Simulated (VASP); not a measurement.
# Sc6Te2Ru (P-62m) in VASP: further runs

The runs below take Sc6Te2Ru through single point, with PBEsol.

All numbers are computed with VASP 6.6.1; they aren't measurements. Logs are shortened: lines on timing, memory, paths and dates and some standing lists are left out, and cuts for length are marked.

### 1 The cell of the first run

It takes space group P-62m (No. 189, hexagonal). Conventional cell: a = 7.525 Å, b = 7.525 Å, c = 3.673 Å, α = 90.00°, β = 90.00°, γ = 120.00°. Within 3.4 Å of Sc (site symmetry m2m) lie 2 Ru at 2.59 Å and 2 Te at 2.91 Å and 8 Sc at 3.16 to 3.31 Å. Within 4.1 Å of Sc (site symmetry m2m) lie 1 Ru at 2.95 Å and 4 Te at 2.96 Å and 12 Sc at 3.16 to 4.02 Å. Te (site symmetry -6) has 9 Sc at 2.91 to 2.96 Å and 2 Te at 3.67 Å within 3.8 Å. Ru (site symmetry -62m) has 9 Sc at 2.59 to 2.95 Å within 3.4 Å.

### 2 Single point, PBEsol (20.01 Å³/atom)

Input file INCAR:

```
ALGO = Fast
EDIFF = 1E-6
ENCUT = 520
GGA = PS
ISIF = 2
ISMEAR = 0
LASPH = T
LCHARG = T
LELF = T
LREAL = F
LVHAR = T
LWAVE = F
NBANDS = 56
NELM = 80
PREC = Accurate
SIGMA = 0.1
```

Input file KPOINTS:

```
k-points
0
Gamma
  6 6 10
```

Input file POSCAR:

```
Sc6Te2Ru
1.0
    7.5251021969      0.0000000000      0.0000000000
   -3.7625510985      6.5169296686      0.0000000000
    0.0000000000      0.0000000000      3.6728651570
Sc Te Ru
6 2 1
Direct
    0.2425721998      0.0000000000      0.5000000000
    0.0000000000      0.2425721998      0.5000000000
    0.7574278002      0.7574278002      0.5000000000
    0.6083694475      0.0000000000      0.0000000000
    0.0000000000      0.6083694475      0.0000000000
    0.3916305525      0.3916305525      0.0000000000
    0.3333333333      0.6666666667      0.5000000000
    0.6666666667      0.3333333333      0.5000000000
    0.0000000000      0.0000000000      0.0000000000
```

Potentials or basis: VASP PAW PBE potentials, release 64 (Sc_sv, Te, Ru_pv).

On the command line:

```bash
$ cat potpaw_PBE.64/Sc_sv/POTCAR potpaw_PBE.64/Te/POTCAR potpaw_PBE.64/Ru_pv/POTCAR > POTCAR
$ mpirun -np 1 vasp_std > vasp.out
```

OUTCAR:

```text
EDIFF = 1E-6
   ENCUT = 520
   GGA = PS
   ISIF = 2
   ISMEAR = 0
   LASPH = T
   LREAL = F
   NELM = 80
   PREC = Accurate

 ion  position               nearest neighbor table
   1  0.243  0.000  0.500-   9 2.59   9 2.59   7 2.91   8 2.91   3 3.16   2 3.16   5 3.16   5 3.16
                             6 3.16   6 3.16   4 3.31   4 3.31
   2  0.000  0.243  0.500-   9 2.59   9 2.59   8 2.91   7 2.91   3 3.16   1 3.16   4 3.16   4 3.16
                             6 3.16   6 3.16   5 3.31   5 3.31
   3  0.757  0.757  0.500-   9 2.59   9 2.59   7 2.91   8 2.91   1 3.16   2 3.16   5 3.16   5 3.16
                             4 3.16   4 3.16   6 3.31   6 3.31
   4  0.608  0.000  0.000-   9 2.95   8 2.96   8 2.96   7 2.96   7 2.96   2 3.16   2 3.16   3 3.16
                             3 3.16   1 3.31   1 3.31
   5  0.000  0.608  0.000-   9 2.95   7 2.96   7 2.96   8 2.96   8 2.96   1 3.16   1 3.16   3 3.16
                             3 3.16   2 3.31   2 3.31
   6  0.392  0.392  0.000-   9 2.95   8 2.96   8 2.96   7 2.96   7 2.96   2 3.16   2 3.16   1 3.16
                             1 3.16   3 3.31   3 3.31
   7  0.333  0.667  0.500-   1 2.91   2 2.91   3 2.91   5 2.96   5 2.96   4 2.96   4 2.96   6 2.96
                             6 2.96
   8  0.667  0.333  0.500-   2 2.91   1 2.91   3 2.91   4 2.96   4 2.96   5 2.96   5 2.96   6 2.96
                             6 2.96
   9  0.000  0.000  0.000-   3 2.59   3 2.59   1 2.59   1 2.59   2 2.59   2 2.59   6 2.95   4 2.95
                             5 2.95

  LATTYP: Found a hexagonal cell.
 ALAT       =     7.5251021969
 C/A-ratio  =     0.4880817643

  Lattice vectors:

 A1 = (   7.5251021969,   0.0000000000,   0.0000000000)
 A2 = (  -3.7625510985,   6.5169296686,   0.0000000000)
 A3 = (   0.0000000000,   0.0000000000,   3.6728651570)

Analysis of symmetry for initial positions (statically):
=====================================================================
 Subroutine PRICEL returns:
 Original cell was already a primitive cell.

 Routine SETGRP: Setting up the symmetry group for a
 hexagonal supercell.

 Subroutine GETGRP returns: Found 12 space group operations
 (whereof 12 operations were pure point group operations)
 out of a pool of 24 trial point group operations.

The static configuration has the point symmetry D_3h.

Analysis of symmetry for dynamics (positions and initial velocities):
=====================================================================
 Subroutine PRICEL returns:
 Original cell was already a primitive cell.

 Routine SETGRP: Setting up the symmetry group for a
 hexagonal supercell.

 Subroutine GETGRP returns: Found 12 space group operations
 (whereof 12 operations were pure point group operations)
 out of a pool of 24 trial point group operations.

The dynamic configuration has the point symmetry D_3h.

 Subroutine INISYM returns: Found 12 space group operations
 (whereof 12 operations are pure point group operations),
 and found     1 'primitive' translations

----------------------------------------------------------------------------------------

                                     Primitive cell

  volume of cell :     180.1194

  direct lattice vectors                    reciprocal lattice vectors
     7.525102197  0.000000000  0.000000000     0.132888561  0.076723246  0.000000000
    -3.762551098  6.516929669  0.000000000     0.000000000  0.153446493  0.000000000
     0.000000000  0.000000000  3.672865157     0.000000000  0.000000000  0.272267006

  length of vectors
     7.525102197  7.525102197  3.672865157     0.153446493  0.153446493  0.272267006

  position of ions in fractional coordinates (direct lattice)
     0.242572200  0.000000000  0.500000000
     1.000000000  0.242572200  0.500000000
     0.757427800  0.757427800  0.500000000
     0.608369448  0.000000000  0.000000000
     1.000000000  0.608369448  0.000000000
     0.391630552  0.391630552  0.000000000
     0.333333333  0.666666667  0.500000000
     0.666666667  0.333333333  0.500000000
     0.000000000  0.000000000  0.000000000

  ion indices of the primitive-cell ions
   primitive index   ion index
                 1           1
                 2           2
                 3           3
                 4           4
                 5           5
                 6           6
                 7           7
                 8           8
                 9           9

----------------------------------------------------------------------------------------

 KPOINTS: k-points

Automatic generation of k-mesh.
 Grid dimensions read from file:
 generate k-points for:    6    6   10

 Generating k-lattice:

  Cartesian coordinates                     Fractional coordinates (reciprocal lattice)
     0.022148093  0.012787208  0.000000000     0.166666667  0.000000000  0.000000000
     0.000000000  0.025574415  0.000000000     0.000000000  0.166666667  0.000000000
     0.000000000  0.000000000  0.027226701     0.000000000  0.000000000  0.100000000

  Length of vectors
     0.025574415  0.025574415  0.027226701

  Shift w.r.t. Gamma in fractional coordinates (k-lattice)
     0.000000000  0.000000000  0.000000000

 Subroutine IBZKPT returns following result:
 ===========================================

 Found     42 irreducible k-points:

 Following reciprocal coordinates:
            Coordinates               Weight
  0.000000  0.000000  0.000000      1.000000
  0.166667 -0.000000  0.000000      6.000000
  0.333333 -0.000000  0.000000      6.000000
  0.500000  0.000000  0.000000      3.000000
  0.166667  0.166667  0.000000      6.000000
  0.333333  0.166667  0.000000     12.000000
[... 16 lines left out ...]
  0.166667 -0.000000  0.300000     12.000000
  0.333333 -0.000000  0.300000     12.000000
 [... further k-points ...]
   k-points           NKPTS =     42   k-points in BZ     NKDIM =     42   number of bands    NBANDS=     56
   number of dos      NEDOS =    301   number of ions     NIONS =      9
   total plane-waves  NPLWV =  87808
   dimension x,y,z NGX =    56 NGY =   56 NGZ =   28
   dimension x,y,z NGXF=   112 NGYF=  112 NGZF=   56
   ions per type =               6   2   1
   NGX,Y,Z   is equivalent  to a cutoff of  12.37, 12.37, 12.67 a.u.
   NGXF,Y,Z  is equivalent  to a cutoff of  24.74, 24.74, 25.35 a.u.
 SYSTEM =  unknown system
   PREC   = accura    normal or accurate (medium, high low for compatibility)
   ISTART =      0    job   : 0-new  1-cont  2-samecut
   ICHARG =      2    charge: 1-file 2-atom 10-const
   ISPIN  =      1    spin polarized calculation?
   LNONCOLLINEAR =      F non collinear calculations
   LSORBIT =      F    spin-orbit coupling
   LASPH  =      T    aspherical Exc in radial PAW
   ENCUT  =  520.0 eV  38.22 Ry    6.18 a.u.  13.99 13.99  6.83*2*pi/ulx,y,z
   NELM   =     80;   NELMIN=  2; NELMDL= -5     # of ELM steps
   EDIFF  = 0.1E-05   stopping-criterion for ELM
   LREAL  =      F    real-space projection
   EDIFFG = 0.1E-04   stopping-criterion for IOM
   NSW    =      0    number of steps for IOM
   IBRION =     -1    ionic relax: 0-MD 1-quasi-New 2-CG
   NFREE  =      0    steps in history (QN), initial steepest desc. (CG)
   ISIF   =      2    stress and relaxation
   ISYM   =      2    0-nonsym 1-usesym 2-fastsym
   POTIM  = 0.5000    time-step for ionic-motion
   TEBEG  =    0.0;   TEEND  =   0.0 temperature during run
   PSTRESS=    0.0 pullay stress
   NELECT =      92.0000    total number of electrons
   NUPDOWN=      -1.0000    fix difference up-down
   EMIN   =  10.00;   EMAX   =-10.00  energy-range for DOS
   EFERMI =   0.00;   METHOD = LEGACY
   ISMEAR =     0;   SIGMA  =   0.10  broadening in eV -4-tet -1-fermi 0-gaus
   EFERMI_NEDOS =   21; number of points for ismear=-14 and -15
   IALGO  =     68    algorithm
   IMIX   =      4    mixing-type and parameters
     AMIX     =   0.40;   BMIX     =  1.00
     AMIX_MAG =   1.60;   BMIX_MAG =  1.00
  volume/ion in A,a.u.               =      20.01       135.06
  Fermi-wavevector in a.u.,A,eV,Ry     =   1.308631  2.472955 23.300193  1.712516
  Thomas-Fermi vector in A             =   2.439285
   LORBIT       =      0    0 simple, 1 ext, 2 COOP (PROOUT), +10 PAW based schemes
   GGA     = PS    functional components
   LHFCALC =     F    Hartree Fock is set to
   AEXX    =    0.0000 exact exchange contribution
   IVDW    =     0    specifies the selected vdW correction
   LEPSILON=     F    determine dielectric tensor
   LRPA    =     F    only Hartree local field effects (RPA)
 non-spin polarized calculation
 RMM-DIIS sequential band-by-band and
 Gauss-broadening in eV      SIGMA  =   0.10
  energy-cutoff  :      520.00
  volume of cell :      180.12
 maximum number of plane-waves:      4881
 NGX is ok and might be reduce to    56
   NGX = 27   NGY = 27   NGZ = 13

 number of electron      91.9999980 magnetization

 Free energy of the ion-electron system (eV)
  ---------------------------------------------------
  ext. energy  EPLUGINS =         0.00000000
  ---------------------------------------------------
  free energy    TOTEN  =       -63.48161893 eV

  energy without entropy =      -63.44059441  energy(sigma->0) =      -63.46110667

 E-fermi :   7.2282     XC(G=0): -11.1485

 val. band max:        7.2198204217   @ k =   0.3333   0.1667   0.4000
 cond. band min:       7.2283023620   @ k =   0.3333   0.1667   0.2000
 fundamental gap:      0.0084819403
 Fermi energy:         7.2281695789

 k-point     1 :       0.0000    0.0000    0.0000
  band No.  band energies     occupation
      1     -42.0202      2.00000
      2     -42.0142      2.00000
      3     -42.0142      2.00000
      4     -41.6072      2.00000
      5     -41.5917      2.00000
      6     -41.5917      2.00000
[... 48 lines left out ...]
     55       8.9960      0.00000
     56       9.4419      0.00000

 k-point     2 :       0.1667   -0.0000    0.0000
  band No.  band energies     occupation
      1     -42.0197      2.00000
      2     -42.0145      2.00000
      3     -42.0143      2.00000
      4     -41.6077      2.00000
      5     -41.5916      2.00000
      6     -41.5914      2.00000
[... 48 lines left out ...]
     55       9.0217      0.00000
     56       9.3560      0.00000
[... 1237 lines left out ...]
     55       9.0124      0.00000
     56       9.6059      0.00000

 k-point    24 :       0.3333   -0.0000    0.3000
  band No.  band energies     occupation
      1     -42.0134      2.00000
      2     -42.0114      2.00000
      3     -42.0109      2.00000
      4     -41.6131      2.00000
      5     -41.5861      2.00000
      6     -41.5859      2.00000
[... 48 lines left out ...]
     55       9.1238      0.00000
     56       9.7011      0.00000

 [... further k-points ...]
[... 5 lines left out ...]
  --------------------------------------------------------------------------------------
  -------------------------------------------------------------------------------------
  Total        6.6068035      6.6068035      6.5825840     -0.0000000     -0.0000000     -0.0000000
  in kB       58.7680867     58.7680867     58.5526523     -0.0000000     -0.0000000     -0.0000000
  external PRESSURE =      58.6962752 kB  Pullay stress =       0.0000000 kB

 VOLUME and BASIS-vectors are now :
 -----------------------------------------------------------------------------
  energy-cutoff  :      520.00
  volume of cell :      180.12
      direct lattice vectors                 reciprocal lattice vectors
     7.525102197  0.000000000  0.000000000     0.132888561  0.076723246  0.000000000
    -3.762551098  6.516929669  0.000000000     0.000000000  0.153446493  0.000000000
     0.000000000  0.000000000  3.672865157     0.000000000  0.000000000  0.272267006

 POSITION                                       TOTAL-FORCE (eV/Angst)
 -----------------------------------------------------------------------------------
      1.82538      0.00000      1.83643         0.012813     -0.000000     -0.000000
     -0.91269      1.58083      1.83643        -0.006406      0.011096      0.000000
      2.84986      4.93610      1.83643        -0.006406     -0.011096     -0.000000
      4.57804      0.00000      0.00000        -0.001001     -0.000000      0.000000
     -2.28902      3.96470      0.00000         0.000501     -0.000867     -0.000000
      1.47353      2.55223      0.00000         0.000501      0.000867      0.000000
     -0.00000      4.34462      1.83643        -0.000000     -0.000000     -0.000000
      3.76255      2.17231      1.83643        -0.000000     -0.000000     -0.000000
      0.00000      0.00000      0.00000        -0.000000     -0.000000     -0.000000
 -----------------------------------------------------------------------------------
    total drift:                               -0.000000     -0.000001      0.000000

  FREE ENERGIE OF THE ION-ELECTRON SYSTEM (eV)
  ---------------------------------------------------
  free  energy   TOTEN  =       -63.4816189318 eV

  energy  without entropy=      -63.4405944085  energy(sigma->0) =      -63.46110667
```

Wall time 12 min (1 thread of Oxide Virtual Turin-like, shared host); peak memory 0.49 GiB.

Results:

```
Free energy            : -63.4816 eV
Pressure               : 5.9 GPa
Largest force          : 0.013 eV/Å
Band gap on the k mesh : zero (bands 46 and 47 overlap by 0.53 eV)
```

Forces on the atoms (eV/Å):
```
Sc   0.013  0.000  0.000
Sc  -0.006  0.011  0.000
Sc  -0.006 -0.011  0.000
Sc  -0.001  0.000  0.000
Sc   0.001 -0.001  0.000
Sc   0.001  0.001  0.000
Te   0.000  0.000  0.000
Te   0.000  0.000  0.000
Ru   0.000  0.000  0.000
```

Caveat: the cell stands under pressure; the PAW data sets were made with another functional, which shifts forces and pressure a little; spin-orbit coupling is left out, which moves the levels of the heavy elements.

(Continued in part 2 of 2.)
